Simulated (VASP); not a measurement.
# GaN (P1) in VASP: single point with r2SCAN

Aim: the single point of GaN with r2SCAN.

Program: VASP 6.6.1. These are calculated values, not measurements. Logs are shortened: lines on timing, memory, paths and dates and some standing lists are left out, and cuts for length are marked.

**1. The cell of the first run**

The typed cell holds 4 atoms: a = 3.111 Å, b = 3.148 Å, c = 5.393 Å, α = 88.64°, β = 88.91°, γ = 116.16°.

**2. Single point, r2SCAN (atoms moved at random and the cell strained at random)**

POSCAR reads:

```
GaN
1.0
    3.1095482455      0.0942266901      0.0297310546
   -1.4731714154      2.7819318279      0.0374822980
    0.0482989448      0.0981963490      5.3916874229
Ga N
2 2
Direct
    0.3265813819      0.6679836722     -0.0050307013
    0.6641658468      0.3328200537      0.4994580809
    0.3525769531      0.6768420638      0.3761956767
    0.6566758182      0.3223542102      0.8793769437
```

INCAR.step1 reads:

```
SYSTEM = GaN
PREC = Accurate
ENCUT = 520
ISMEAR = 0
SIGMA = 0.05
LREAL = .False.
LASPH = .True.
NELM = 60
NBANDS = 26
GGA = PE
ALGO = Normal
EDIFF = 1E-4
LWAVE = .True.
LCHARG = .False.
```

INCAR.step2 reads:

```
SYSTEM = GaN
PREC = Accurate
ENCUT = 520
EDIFF = 1E-6
ISMEAR = 0
SIGMA = 0.05
LREAL = .False.
LASPH = .True.
NELM = 60
ALGO = Normal
ISIF = 2
LWAVE = .False.
LCHARG = .True.
METAGGA = R2SCAN
LMIXTAU = .True.
LELF = .True.
LVHAR = .True.
NBANDS = 26
ISTART = 1
```

KPOINTS reads:

```
Automatic mesh
0
Gamma
  12 12 6
  0 0 0
```

Potentials or basis: VASP PAW PBE potentials, release 64 (Ga_d, N).

The run is started by

```console
cat potpaw_PBE.64/Ga_d/POTCAR potpaw_PBE.64/N/POTCAR > POTCAR
cp INCAR.step1 INCAR
mpirun -np 1 vasp_std > vasp.out
cp INCAR.step2 INCAR
mpirun -np 1 vasp_std > vasp.out
```

OUTCAR:

```text
SYSTEM = GaN
   PREC = Accurate
   ENCUT = 520
   EDIFF = 1E-6
   ISMEAR = 0
   LREAL = .False.
   LASPH = .True.
   NELM = 60
   ISIF = 2
   METAGGA = R2SCAN
   ISTART = 1

 ion  position               nearest neighbor table
   1  0.327  0.668  0.995-   4 1.90   4 1.93   4 2.00   3 2.06
   2  0.664  0.333  0.499-   3 1.86   3 1.99   3 2.02   4 2.05
   3  0.353  0.677  0.376-   2 1.86   2 1.99   2 2.02   1 2.06
   4  0.657  0.322  0.879-   1 1.90   1 1.93   1 2.00   2 2.05

  LATTYP: Found a triclinic cell.
 ALAT       =     8.1604406338
 B/A-ratio  =     1.0038679297
 C/A-ratio  =     0.9290310916
 COS(alpha) =     0.0015853132
 COS(beta)  =     0.6941054288
 COS(gamma) =     0.7148793325

  Lattice vectors:

 A1 = (   6.0558910763,  -5.4696369657,  -0.0452335414)
 A2 = (   2.9946417756,  -5.4656673068,   5.3167228269)
 A3 = (   4.5344207161,  -2.7859014868,  -5.3994386663)

Analysis of symmetry for initial positions (statically):
=====================================================================
 Subroutine PRICEL returns:
 Original cell was already a primitive cell.

 Routine SETGRP: Setting up the symmetry group for a
 triclinic supercell.

 Subroutine GETGRP returns: Found  1 space group operations
 (whereof  1 operations were pure point group operations)
 out of a pool of  2 trial point group operations.

The static configuration has the point symmetry C_1 .

Analysis of symmetry for dynamics (positions and initial velocities):
=====================================================================
 Subroutine PRICEL returns:
 Original cell was already a primitive cell.

 Routine SETGRP: Setting up the symmetry group for a
 triclinic supercell.

 Subroutine GETGRP returns: Found  1 space group operations
 (whereof  1 operations were pure point group operations)
 out of a pool of  2 trial point group operations.

The dynamic configuration has the point symmetry C_1 .

 Subroutine INISYM returns: Found  1 space group operations
 (whereof  1 operations are pure point group operations),
 and found     1 'primitive' translations

----------------------------------------------------------------------------------------

                                     Primitive cell

  volume of cell :      47.3699

  direct lattice vectors                    reciprocal lattice vectors
     3.109548246  0.094226690  0.029731055     0.316564251  0.167715896 -0.005890328
    -1.473171415  2.781931828  0.037482298    -0.010663334  0.353901228 -0.006349919
     0.048298945  0.098196349  5.391687423    -0.001671481 -0.003385100  0.185547317

  length of vectors
     3.111117628  3.148139711  5.392797843     0.358296306  0.354118776  0.185585720

  position of ions in fractional coordinates (direct lattice)
     0.326581382  0.667983672  0.994969299
     0.664165847  0.332820054  0.499458081
     0.352576953  0.676842064  0.376195677
     0.656675818  0.322354210  0.879376944

  ion indices of the primitive-cell ions
   primitive index   ion index
                 1           1
                 2           2
                 3           3
                 4           4

----------------------------------------------------------------------------------------

 KPOINTS: Automatic mesh

Automatic generation of k-mesh.
 Grid dimensions read from file:
 generate k-points for:   12   12    6

 Generating k-lattice:

  Cartesian coordinates                     Fractional coordinates (reciprocal lattice)
     0.026380354  0.013976325 -0.000490861     0.083333333 -0.000000000  0.000000000
    -0.000888611  0.029491769 -0.000529160     0.000000000  0.083333333  0.000000000
    -0.000278580 -0.000564183  0.030924553     0.000000000  0.000000000  0.166666667

  Length of vectors
     0.029858025  0.029509898  0.030930953

  Shift w.r.t. Gamma in fractional coordinates (k-lattice)
     0.000000000  0.000000000  0.000000000

 Subroutine IBZKPT returns following result:
 ===========================================

 Found    436 irreducible k-points:

 Following reciprocal coordinates:
            Coordinates               Weight
  0.000000  0.000000  0.000000      1.000000
  0.083333 -0.000000 -0.000000      2.000000
  0.166667 -0.000000 -0.000000      2.000000
  0.250000 -0.000000 -0.000000      2.000000
  0.333333 -0.000000 -0.000000      2.000000
  0.416667  0.000000  0.000000      2.000000
[... 16 lines left out ...]
  0.250000  0.166667 -0.000000      2.000000
  0.333333  0.166667 -0.000000      2.000000
 [... further k-points ...]
   k-points           NKPTS =    436   k-points in BZ     NKDIM =    436   number of bands    NBANDS=     26
   number of dos      NEDOS =    301   number of ions     NIONS =      4
   total plane-waves  NPLWV =  23040
   dimension x,y,z NGX =    24 NGY =   24 NGZ =   40
   dimension x,y,z NGXF=    48 NGYF=   48 NGZF=   80
   ions per type =               2   2
   NGX,Y,Z   is equivalent  to a cutoff of  12.82, 12.67, 12.33 a.u.
   NGXF,Y,Z  is equivalent  to a cutoff of  25.65, 25.35, 24.66 a.u.
 SYSTEM =  GaN
   PREC   = accura    normal or accurate (medium, high low for compatibility)
   ISTART =      1    job   : 0-new  1-cont  2-samecut
   ICHARG =      0    charge: 1-file 2-atom 10-const
   ISPIN  =      1    spin polarized calculation?
   LNONCOLLINEAR =      F non collinear calculations
   LSORBIT =      F    spin-orbit coupling
   LASPH  =      T    aspherical Exc in radial PAW
   ENCUT  =  520.0 eV  38.22 Ry    6.18 a.u.   5.78  5.85 10.03*2*pi/ulx,y,z
   NELM   =     60;   NELMIN=  2; NELMDL=  0     # of ELM steps
   EDIFF  = 0.1E-05   stopping-criterion for ELM
   LREAL  =      F    real-space projection
[... 7 lines left out ...]
   TEBEG  =    0.0;   TEEND  =   0.0 temperature during run
   PSTRESS=    0.0 pullay stress
   NELECT =      36.0000    total number of electrons
   NUPDOWN=      -1.0000    fix difference up-down
   EMIN   =  10.00;   EMAX   =-10.00  energy-range for DOS
   EFERMI =   0.00;   METHOD = LEGACY
   ISMEAR =     0;   SIGMA  =   0.05  broadening in eV -4-tet -1-fermi 0-gaus
   EFERMI_NEDOS =   21; number of points for ismear=-14 and -15
   IALGO  =     38    algorithm
   IMIX   =      4    mixing-type and parameters
     AMIX     =   0.40;   BMIX     =  1.00
     AMIX_MAG =   1.60;   BMIX_MAG =  1.00
  volume/ion in A,a.u.               =      11.84        79.92
  Fermi-wavevector in a.u.,A,eV,Ry     =   1.493968  2.823191 30.367410  2.231942
  Thomas-Fermi vector in A             =   2.606301
   LORBIT       =      0    0 simple, 1 ext, 2 COOP (PROOUT), +10 PAW based schemes
   METAGGA = R2SCAN    functional components
   LHFCALC =     F    Hartree Fock is set to
   AEXX    =    0.0000 exact exchange contribution
   IVDW    =     0    specifies the selected vdW correction
   LEPSILON=     F    determine dielectric tensor
   LRPA    =     F    only Hartree local field effects (RPA)
 non-spin polarized calculation
 Gauss-broadening in eV      SIGMA  =   0.05
  energy-cutoff  :      520.00
  volume of cell :       47.37
 maximum number of plane-waves:      1291
   NGX = 11   NGY = 11   NGZ = 21

 number of electron      35.9999998 magnetization

 Free energy of the ion-electron system (eV)
  ---------------------------------------------------
  ext. energy  EPLUGINS =         0.00000000
  ---------------------------------------------------
  free energy    TOTEN  =       -43.53122344 eV

  energy without entropy =      -43.53122344  energy(sigma->0) =      -43.53122344

 E-fermi :   5.1089     XC(G=0): -12.4261

 val. band max:        4.8461267785   @ k =   0.0000   0.0000   0.0000
 cond. band min:       6.5862449882   @ k =   0.0000   0.0000   0.0000
 fundamental gap:      1.7401182096
 Fermi energy:         5.1089016743

 k-point     1 :       0.0000    0.0000    0.0000
  band No.  band energies     occupation
      1     -11.8506      2.00000
      2     -11.0075      2.00000
      3      -9.2129      2.00000
      4      -9.1557      2.00000
      5      -9.1486      2.00000
      6      -9.1022      2.00000
[... 18 lines left out ...]
     25      16.4219      0.00000
     26      17.9011      0.00000

 k-point     2 :       0.0833   -0.0000   -0.0000
  band No.  band energies     occupation
      1     -11.7874      2.00000
      2     -10.9860      2.00000
      3      -9.1999      2.00000
      4      -9.1611      2.00000
      5      -9.1211      2.00000
      6      -9.0877      2.00000
[... 18 lines left out ...]
     25      16.2987      0.00000
     26      17.8133      0.00000

 k-point     3 :       0.1667   -0.0000   -0.0000
  band No.  band energies     occupation
      1     -11.6156      2.00000
      2     -10.9319      2.00000
      3      -9.1665      2.00000
      4      -9.1496      2.00000
      5      -9.0731      2.00000
      6      -9.0449      2.00000
[... 18 lines left out ...]
     25      16.4073      0.00000
     26      17.8471      0.00000

 k-point     4 :       0.2500   -0.0000   -0.0000
  band No.  band energies     occupation
      1     -11.3887      2.00000
      2     -10.8686      2.00000
      3      -9.1328      2.00000
      4      -9.1268      2.00000
      5      -9.0198      2.00000
      6      -9.0035      2.00000
[... 18 lines left out ...]
     25      16.7007      0.00000
     26      17.6454      0.00000
[... 496 lines left out ...]
      1     -11.2963      2.00000
      2     -10.8477      2.00000
      3      -9.1253      2.00000
      4      -9.1017      2.00000
      5      -9.0236      2.00000
      6      -8.9916      2.00000
[... 18 lines left out ...]
     25      16.5192      0.00000
     26      17.8196      0.00000

 k-point    23 :       0.2500    0.1667   -0.0000
  band No.  band energies     occupation
      1     -11.1203      2.00000
      2     -10.8066      2.00000
      3      -9.1173      2.00000
      4      -9.0835      2.00000
      5      -8.9890      2.00000
      6      -8.9652      2.00000
[... 18 lines left out ...]
     25      16.5803      0.00000
     26      18.2933      0.00000

 k-point    24 :       0.3333    0.1667   -0.0000
  band No.  band energies     occupation
      1     -11.0009      2.00000
      2     -10.7807      2.00000
      3      -9.1214      2.00000
      4      -9.0673      2.00000
      5      -8.9737      2.00000
      6      -8.9487      2.00000
[... 18 lines left out ...]
     25      17.5445      0.00000
     26      18.2984      0.00000

 [... further k-points ...]
[... 5 lines left out ...]
  --------------------------------------------------------------------------------------
  -------------------------------------------------------------------------------------
  Total        1.8033015     -1.7053394     -4.3479731     -3.1092567     -1.3076938     -0.1755102
  in kB       60.9924642    -57.6791274   -147.0600457   -105.1633523    -44.2296926     -5.9362214
  external PRESSURE =     -47.9155696 kB  Pullay stress =       0.0000000 kB

 VOLUME and BASIS-vectors are now :
 -----------------------------------------------------------------------------
  energy-cutoff  :      520.00
  volume of cell :       47.37
      direct lattice vectors                 reciprocal lattice vectors
     3.109548246  0.094226690  0.029731055     0.316564251  0.167715896 -0.005890328
    -1.473171415  2.781931828  0.037482298    -0.010663334  0.353901228 -0.006349919
     0.048298945  0.098196349  5.391687423    -0.001671481 -0.003385100  0.185547317

 POSITION                                       TOTAL-FORCE (eV/Angst)
 -----------------------------------------------------------------------------------
      0.07952      1.98676      5.39931        -0.377232     -0.136519      0.764146
      1.59908      1.03751      2.72514         1.086308     -0.364657      0.268644
      0.11742      1.95309      2.06418        -1.295406      0.323358     -0.392122
      1.60956      1.04500      4.77293         0.586330      0.177819     -0.640668
 -----------------------------------------------------------------------------------
    total drift:                                0.009708      0.004196     -0.015281

  FREE ENERGIE OF THE ION-ELECTRON SYSTEM (eV)
  ---------------------------------------------------
  free  energy   TOTEN  =       -43.5312234425 eV

  energy  without entropy=      -43.5312234425  energy(sigma->0) =      -43.53122344
```

Wall time 36 min (1 thread of Intel Xeon 8259CL, shared host); peak memory 0.52 GiB.

What came out:

| Item | Value |
| --- | --- |
| Free energy | -43.5312 eV |
| Pressure | -4.8 GPa |
| Largest force | 1.392 eV/Å |
| Band gap on the k mesh | 1.74 eV |

Forces in eV/Å, atoms in the order of the input:
```
Ga  -0.377 -0.137  0.764
Ga   1.086 -0.365  0.269
N   -1.295  0.323 -0.392
N    0.586  0.178 -0.641
```

Stress tensor (GPa, compression positive):
```
  6.10 -10.52  -0.59
-10.52  -5.77  -4.42
 -0.59  -4.42 -14.71
```

Caveat: the cell differs from its parent crystal (atoms moved at random and the cell strained at random); the stress differs along the axes, from -15 to 6 GPa; the PAW data sets were made with another functional, which shifts forces and pressure a little.
